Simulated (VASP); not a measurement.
# Li2Pd (P6/mmm) in VASP: a series of runs

Runs on Li2Pd. Level: PBEsol. Tasks: single point, relaxation of cell and atoms.

Everything below comes from runs of VASP 6.6.1. Logs are shortened: lines on timing, memory, paths and dates and some standing lists are left out, and cuts for length are marked.

## Step 1: The cell of the first run

It takes space group P6/mmm (No. 191, hexagonal). Conventional cell: a = 4.201 Å, b = 4.201 Å, c = 2.662 Å, α = 90.00°, β = 90.00°, γ = 120.00°. Within 3.2 Å of Li (site symmetry -6m2) lie 5 Li at 2.43 to 2.66 Å and 6 Pd at 2.77 Å. Pd (site symmetry 6/mmm) has 2 Pd at 2.66 Å and 12 Li at 2.77 Å within 3.5 Å.

## Step 2: Single point, PBEsol

Contents of INCAR:

```
ALGO     = Normal         # electronic algorithm
EDIFF    = 1E-6           # SCF threshold, eV
ENCUT    = 520            # plane-wave cutoff, eV
GGA      = PS             # functional
ISIF     = 2              # what is computed and relaxed
ISMEAR   = 0              # smearing method
LASPH    = T              # aspherical terms in the spheres
LCHARG   = T              # write CHGCAR
LELF     = T              # ELF
LREAL    = F              # projectors in reciprocal space
LVHAR    = T            
LWAVE    = F              # write WAVECAR
NBANDS   = 15             # bands
NELM     = 100            # most SCF steps
PREC     = Accurate       # precision mode
SIGMA    = 0.1            # smearing width, eV
```

Contents of KPOINTS:

```
k-points
0
Gamma
  12 12 16
```

Contents of POSCAR:

```
Li2Pd
1.0
    4.2006334382      0.0000000000      0.0000000000
   -2.1003167191      3.6378552694      0.0000000000
    0.0000000000      0.0000000000      2.6619315862
Li Pd
2 1
Direct
    0.3333333333      0.6666666667      0.5000000000
    0.6666666667      0.3333333333      0.5000000000
    0.0000000000      0.0000000000      0.0000000000
```

Potentials or basis: VASP PAW PBE potentials, release 64 (Li_sv, Pd).

Started as:

```
$ cat potpaw_PBE.64/Li_sv/POTCAR potpaw_PBE.64/Pd/POTCAR > POTCAR
$ mpirun -np 1 vasp_std > vasp.out
```

OUTCAR:

```text
EDIFF = 1E-6
   ENCUT = 520
   GGA = PS
   ISIF = 2
   ISMEAR = 0
   LASPH = T
   LREAL = F
   NELM = 100
   PREC = Accurate

 ion  position               nearest neighbor table
   1  0.333  0.667  0.500-   2 2.43   2 2.43   2 2.43   3 2.77   3 2.77   3 2.77   3 2.77   3 2.77
                             3 2.77
   2  0.667  0.333  0.500-   1 2.43   1 2.43   1 2.43   3 2.77   3 2.77   3 2.77   3 2.77   3 2.77
                             3 2.77
   3  0.000  0.000  0.000-   1 2.77   2 2.77   1 2.77   2 2.77   1 2.77   1 2.77   2 2.77   2 2.77
                             2 2.77   2 2.77   1 2.77   1 2.77

  LATTYP: Found a hexagonal cell.
 ALAT       =     4.2006334382
 C/A-ratio  =     0.6336976614

  Lattice vectors:

 A1 = (   4.2006334382,   0.0000000000,   0.0000000000)
 A2 = (  -2.1003167191,   3.6378552694,   0.0000000000)
 A3 = (   0.0000000000,   0.0000000000,   2.6619315862)

Analysis of symmetry for initial positions (statically):
=====================================================================
 Subroutine PRICEL returns:
 Original cell was already a primitive cell.

 Routine SETGRP: Setting up the symmetry group for a
 hexagonal supercell.

 Subroutine GETGRP returns: Found 24 space group operations
 (whereof 24 operations were pure point group operations)
 out of a pool of 24 trial point group operations.

The static configuration has the point symmetry D_6h.

Analysis of symmetry for dynamics (positions and initial velocities):
=====================================================================
 Subroutine PRICEL returns:
 Original cell was already a primitive cell.

 Routine SETGRP: Setting up the symmetry group for a
 hexagonal supercell.

 Subroutine GETGRP returns: Found 24 space group operations
 (whereof 24 operations were pure point group operations)
 out of a pool of 24 trial point group operations.

The dynamic configuration has the point symmetry D_6h.

 Subroutine INISYM returns: Found 24 space group operations
 (whereof 24 operations are pure point group operations),
 and found     1 'primitive' translations

----------------------------------------------------------------------------------------

                                     Primitive cell

  volume of cell :      40.6778

  direct lattice vectors                    reciprocal lattice vectors
     4.200633438  0.000000000  0.000000000     0.238059334  0.137443621  0.000000000
    -2.100316719  3.637855269  0.000000000     0.000000000  0.274887242  0.000000000
     0.000000000  0.000000000  2.661931586     0.000000000  0.000000000  0.375667055

  length of vectors
     4.200633438  4.200633438  2.661931586     0.274887242  0.274887242  0.375667055

  position of ions in fractional coordinates (direct lattice)
     0.333333333  0.666666667  0.500000000
     0.666666667  0.333333333  0.500000000
     0.000000000  0.000000000  0.000000000

  ion indices of the primitive-cell ions
   primitive index   ion index
                 1           1
                 2           2
                 3           3

----------------------------------------------------------------------------------------

 KPOINTS: k-points

Automatic generation of k-mesh.
 Grid dimensions read from file:
 generate k-points for:   12   12   16

 Generating k-lattice:

  Cartesian coordinates                     Fractional coordinates (reciprocal lattice)
     0.019838278  0.011453635  0.000000000     0.083333333  0.000000000  0.000000000
     0.000000000  0.022907270  0.000000000     0.000000000  0.083333333  0.000000000
     0.000000000  0.000000000  0.023479191     0.000000000  0.000000000  0.062500000

  Length of vectors
     0.022907270  0.022907270  0.023479191

  Shift w.r.t. Gamma in fractional coordinates (k-lattice)
     0.000000000  0.000000000  0.000000000

 Subroutine IBZKPT returns following result:
 ===========================================

 Found    171 irreducible k-points:

 Following reciprocal coordinates:
            Coordinates               Weight
  0.000000  0.000000  0.000000      1.000000
  0.083333  0.000000  0.000000      6.000000
  0.166667  0.000000  0.000000      6.000000
  0.250000  0.000000  0.000000      6.000000
  0.333333  0.000000  0.000000      6.000000
  0.416667  0.000000  0.000000      6.000000
[... 16 lines left out ...]
  0.250000  0.000000  0.062500     12.000000
  0.333333  0.000000  0.062500     12.000000
 [... further k-points ...]
   k-points           NKPTS =    171   k-points in BZ     NKDIM =    171   number of bands    NBANDS=     15
   number of dos      NEDOS =    301   number of ions     NIONS =      3
   total plane-waves  NPLWV =  20480
   dimension x,y,z NGX =    32 NGY =   32 NGZ =   20
   dimension x,y,z NGXF=    64 NGYF=   64 NGZF=   40
   ions per type =               2   1
   NGX,Y,Z   is equivalent  to a cutoff of  12.66, 12.66, 12.49 a.u.
   NGXF,Y,Z  is equivalent  to a cutoff of  25.33, 25.33, 24.98 a.u.
 SYSTEM =  unknown system
   PREC   = accura    normal or accurate (medium, high low for compatibility)
   ISTART =      0    job   : 0-new  1-cont  2-samecut
   ICHARG =      2    charge: 1-file 2-atom 10-const
   ISPIN  =      1    spin polarized calculation?
   LNONCOLLINEAR =      F non collinear calculations
   LSORBIT =      F    spin-orbit coupling
   LASPH  =      T    aspherical Exc in radial PAW
   ENCUT  =  520.0 eV  38.22 Ry    6.18 a.u.   7.81  7.81  4.95*2*pi/ulx,y,z
   NELM   =    100;   NELMIN=  2; NELMDL= -5     # of ELM steps
   EDIFF  = 0.1E-05   stopping-criterion for ELM
   LREAL  =      F    real-space projection
   EDIFFG = 0.1E-04   stopping-criterion for IOM
   NSW    =      0    number of steps for IOM
   IBRION =     -1    ionic relax: 0-MD 1-quasi-New 2-CG
   NFREE  =      0    steps in history (QN), initial steepest desc. (CG)
   ISIF   =      2    stress and relaxation
   ISYM   =      2    0-nonsym 1-usesym 2-fastsym
   POTIM  = 0.5000    time-step for ionic-motion
   TEBEG  =    0.0;   TEEND  =   0.0 temperature during run
   PSTRESS=    0.0 pullay stress
   NELECT =      16.0000    total number of electrons
   NUPDOWN=      -1.0000    fix difference up-down
   EMIN   =  10.00;   EMAX   =-10.00  energy-range for DOS
   EFERMI =   0.00;   METHOD = LEGACY
   ISMEAR =     0;   SIGMA  =   0.10  broadening in eV -4-tet -1-fermi 0-gaus
   EFERMI_NEDOS =   21; number of points for ismear=-14 and -15
   IALGO  =     38    algorithm
   IMIX   =      4    mixing-type and parameters
     AMIX     =   0.40;   BMIX     =  1.00
     AMIX_MAG =   1.60;   BMIX_MAG =  1.00
  volume/ion in A,a.u.               =      13.56        91.50
  Fermi-wavevector in a.u.,A,eV,Ry     =   1.199488  2.266703 19.575664  1.438771
  Thomas-Fermi vector in A             =   2.335349
   LORBIT       =      0    0 simple, 1 ext, 2 COOP (PROOUT), +10 PAW based schemes
   GGA     = PS    functional components
   LHFCALC =     F    Hartree Fock is set to
   AEXX    =    0.0000 exact exchange contribution
   IVDW    =     0    specifies the selected vdW correction
   LEPSILON=     F    determine dielectric tensor
   LRPA    =     F    only Hartree local field effects (RPA)
 non-spin polarized calculation
 Gauss-broadening in eV      SIGMA  =   0.10
  energy-cutoff  :      520.00
  volume of cell :       40.68
 maximum number of plane-waves:      1113
 NGX is ok and might be reduce to    32
   NGX = 15   NGY = 15   NGZ =  9

 number of electron      15.9999982 magnetization

 Free energy of the ion-electron system (eV)
  ---------------------------------------------------
  ext. energy  EPLUGINS =         0.00000000
  ---------------------------------------------------
  free energy    TOTEN  =       -10.89604699 eV

  energy without entropy =      -10.89359382  energy(sigma->0) =      -10.89482040

 E-fermi :   4.7290     XC(G=0): -10.0861

 val. band max:        4.6900059006   @ k =   0.3333   0.0000   0.0000
 cond. band min:       4.7745273117   @ k =   0.4167   0.0000   0.1875
 fundamental gap:      0.0845214111
 Fermi energy:         4.7289531747

 k-point     1 :       0.0000    0.0000    0.0000
  band No.  band energies     occupation
      1     -40.4383      2.00000
      2     -40.3299      2.00000
      3      -0.5884      2.00000
      4       0.8405      2.00000
      5       1.6466      2.00000
      6       1.6466      2.00000
      7       3.6622      2.00000
      8       3.6622      2.00000
      9       8.8158      0.00000
     10       8.8158      0.00000
     11      10.2815      0.00000
     12      10.2815      0.00000
     13      13.8848      0.00000
     14      15.1824      0.00000
     15      16.6686      0.00000

 k-point     2 :       0.0833    0.0000    0.0000
  band No.  band energies     occupation
      1     -40.4367      2.00000
      2     -40.3316      2.00000
      3      -0.5394      2.00000
      4       0.8570      2.00000
      5       1.6454      2.00000
      6       1.6860      2.00000
      7       3.6565      2.00000
      8       3.6611      2.00000
      9       8.1173      0.00000
     10       8.2890      0.00000
     11      10.7834      0.00000
     12      10.9044      0.00000
     13      14.0385      0.00000
     14      15.4450      0.00000
     15      16.7680      0.00000
[... 365 lines left out ...]
      3      -0.1061      2.00000
      4       1.0665      2.00000
      5       1.7115      2.00000
      6       2.0002      2.00000
      7       3.4655      2.00000
      8       3.4996      2.00000
      9       5.9468      0.00000
     10       6.8675      0.00000
     11      11.6481      0.00000
     12      13.3751      0.00000
     13      15.0389      0.00000
     14      16.5704      0.00000
     15      17.8735      0.00000

 k-point    24 :       0.3333    0.0000    0.0625
  band No.  band energies     occupation
      1     -40.4139      2.00000
      2     -40.3516      2.00000
      3       0.0761      2.00000
      4       1.1879      2.00000
      5       1.8589      2.00000
      6       2.2035      2.00000
      7       3.4163      2.00000
      8       3.4779      2.00000
      9       4.8781      0.03491
     10       6.2450      0.00000
     11      11.7669      0.00000
     12      14.7572      0.00000
     13      15.7823      0.00000
     14      17.2265      0.00000
     15      19.1949      0.00000

 [... further k-points ...]

------------------------ aborting loop because EDIFF is reached ----------------------------------------

  FORCE on cell =-STRESS in cart. coord.  units (eV):
  Direction    XX          YY          ZZ          XY          YZ          ZX
  --------------------------------------------------------------------------------------
  -------------------------------------------------------------------------------------
  Total       -0.0170220     -0.0170220     -0.0446605      0.0000000      0.0000000      0.0000000
  in kB       -0.6704483     -0.6704483     -1.7590443      0.0000000      0.0000000      0.0000000
  external PRESSURE =      -1.0333136 kB  Pullay stress =       0.0000000 kB

 VOLUME and BASIS-vectors are now :
 -----------------------------------------------------------------------------
  energy-cutoff  :      520.00
  volume of cell :       40.68
      direct lattice vectors                 reciprocal lattice vectors
     4.200633438  0.000000000  0.000000000     0.238059334  0.137443621  0.000000000
    -2.100316719  3.637855269  0.000000000     0.000000000  0.274887242  0.000000000
     0.000000000  0.000000000  2.661931586     0.000000000  0.000000000  0.375667055

 POSITION                                       TOTAL-FORCE (eV/Angst)
 -----------------------------------------------------------------------------------
     -0.00000      2.42524      1.33097         0.000000      0.000000      0.000000
      2.10032      1.21262      1.33097        -0.000000      0.000000      0.000000
      0.00000      0.00000      0.00000        -0.000000      0.000000      0.000000
 -----------------------------------------------------------------------------------
    total drift:                                0.000000     -0.000000     -0.000000

  FREE ENERGIE OF THE ION-ELECTRON SYSTEM (eV)
  ---------------------------------------------------
  free  energy   TOTEN  =       -10.8960469864 eV

  energy  without entropy=      -10.8935938205  energy(sigma->0) =      -10.89482040
```

Run time: 64 s. Hardware: 1 thread of Intel Xeon Platinum 8275CL at 3.00GHz (Skylake/Cascade Lake), shared host; peak memory 0.23 GiB.

What came out:

| Item | Value |
| --- | --- |
| Free energy | -10.8960 eV |
| Band gap on the k mesh | zero (bands 8 and 9 overlap by 2.56 eV) |

Levels at points of the mesh, in eV from the Fermi level:
```
           k point  band 4  band 5  band 6  band 7  band 8  band 9  band 10  band 11  band 12  band 13
(0.00, 0.00, 0.00)   -3.89   -3.08   -3.08   -1.07   -1.07    4.09     4.09     5.55     5.55     9.16
(0.50, 0.00, 0.00)   -3.48   -2.28   -1.92   -1.79   -1.15   -1.08     0.70     7.10    12.43    12.74
(0.00, 0.00, 0.50)   -3.37   -3.27   -2.17   -2.17    0.81    1.89     6.67     6.67     7.35    10.69
(0.50, 0.00, 0.50)   -3.57   -2.62   -1.83   -1.14    0.67    1.38     4.01     6.99     7.20     7.42
```

Caveat: the cutoff is under 1.25 times the usual one of these potentials, so pressure, stress and relaxed cells hold a basis-set (Pulay) error; the PAW data sets were made with another functional, which shifts forces and pressure a little.

## Step 3: Relaxation of cell and atoms, PBEsol

This run uses another cell than the first one, of 14.12 Å³/atom.

Contents of INCAR:

```
SYSTEM = Li2Pd
PREC     = Accurate       ! precision mode
ENCUT    = 600            ! plane-wave cutoff, eV
EDIFF    = 1E-6           ! SCF threshold, eV
ISMEAR   = 0              ! smearing method
SIGMA    = 0.1            ! smearing width, eV
LREAL    = .False.        ! projectors in reciprocal space
LASPH    = .True.         ! aspherical terms in the spheres
NELM     = 100            ! most SCF steps
ALGO     = Normal         ! electronic algorithm
ISIF     = 3              ! what is computed and relaxed
LWAVE    = .False.        ! write WAVECAR
LCHARG   = .False.        ! write CHGCAR
GGA      = PS             ! functional
IBRION   = 2              ! ionic algorithm
NSW      = 70             ! ionic steps
EDIFFG   = -0.005         ! ionic threshold
```

Contents of KPOINTS:

```
regular mesh
0
Gamma
  12 12 16
  0 0 0
```

Contents of POSCAR:

```
Li2Pd
1.0
    4.2509043057      0.0000000000      0.0000000000
   -2.1254521528      3.6813911178      0.0000000000
    0.0000000000      0.0000000000      2.7068078153
Li Pd
2 1
Direct
    0.3333333333      0.6666666667      0.5000000000
    0.6666666667      0.3333333333      0.5000000000
    0.0000000000      0.0000000000      0.0000000000
```

Potentials or basis: VASP PAW PBE potentials, release 64 (Li_sv, Pd).

Started as:

```
$ cat potpaw_PBE.64/Li_sv/POTCAR potpaw_PBE.64/Pd/POTCAR > POTCAR
$ mpirun -np 1 vasp_std > vasp.out
```

Wall time 4.4 min (1 thread of Intel Xeon Platinum 8275CL at 3.00GHz (Skylake/Cascade Lake), shared host); peak memory 0.27 GiB.

Results (log left out):

```yaml
Free_energy: -10.9006 eV
Relaxed_volume: 13.52 Å³/atom
Relaxed_cell: a = 4.197 Å, b = 4.197 Å, c = 2.660 Å, α = 90.00°, β = 90.00°, γ = 120.00°
Space_group_after_relaxing_to_0.1_Å: P6/mmm (No. 191)
Energy_gained_by_relaxing: 4.9 meV/atom
Ionic_steps: 6
Pressure_after_relaxing: 0.0 GPa
Band_gap_on_the_k_mesh: zero (bands 8 and 9 overlap by 2.57 eV)
```

Step by step:
| step | energy change (eV) | largest force (eV/Å) | pressure (GPa) | volume (Å³) |
| --- | --- | --- | --- | --- |
| 1 | 0.0000 | 0.0000 | -2.38 | 42.36 |
| 2 | -0.0135 | 0.0000 | -0.70 | 41.09 |
| 3 | -0.0143 | 0.0000 | -0.04 | 40.67 |
| 4 | -0.0143 | 0.0000 | -0.11 | 40.71 |
| 5 | -0.0146 | 0.0000 | -0.08 | 40.64 |
| 6 | -0.0146 | 0.0000 | -0.02 | 40.56 |

Final structure:
```xyz
3
Lattice="4.1965 0.0000 0.0000 -2.0983 3.6343 0.0000 0.0000 0.0000 2.6596" Properties=species:S:1:pos:R:3 pbc="T T T"
Li    0.0000    2.4229    1.3298
Li    2.0983    1.2114    1.3298
Pd    0.0000    0.0000    0.0000
```

Levels at points of the mesh, in eV from the Fermi level:
| k point | band 6 | band 7 | band 8 | band 9 | band 10 | band 11 |
| --- | --- | --- | --- | --- | --- | --- |
| (0.00, 0.00, 0.00) | -3.09 | -1.07 | -1.07 | 4.09 | 4.09 | 5.56 |
| (0.50, 0.00, 0.00) | -1.92 | -1.79 | -1.15 | -1.08 | 0.70 | 7.12 |
| (0.00, 0.00, 0.50) | -2.18 | -2.18 | 0.82 | 1.90 | 6.68 | 6.68 |
| (0.50, 0.00, 0.50) | -1.84 | -1.14 | 0.67 | 1.38 | 4.02 | 7.01 |

Caveat: the cutoff is under 1.25 times the usual one of these potentials, so pressure, stress and relaxed cells hold a basis-set (Pulay) error; the PAW data sets were made with another functional, which shifts forces and pressure a little.

The gap in the log of VASP goes by the Fermi energy; the results here count the filled bands.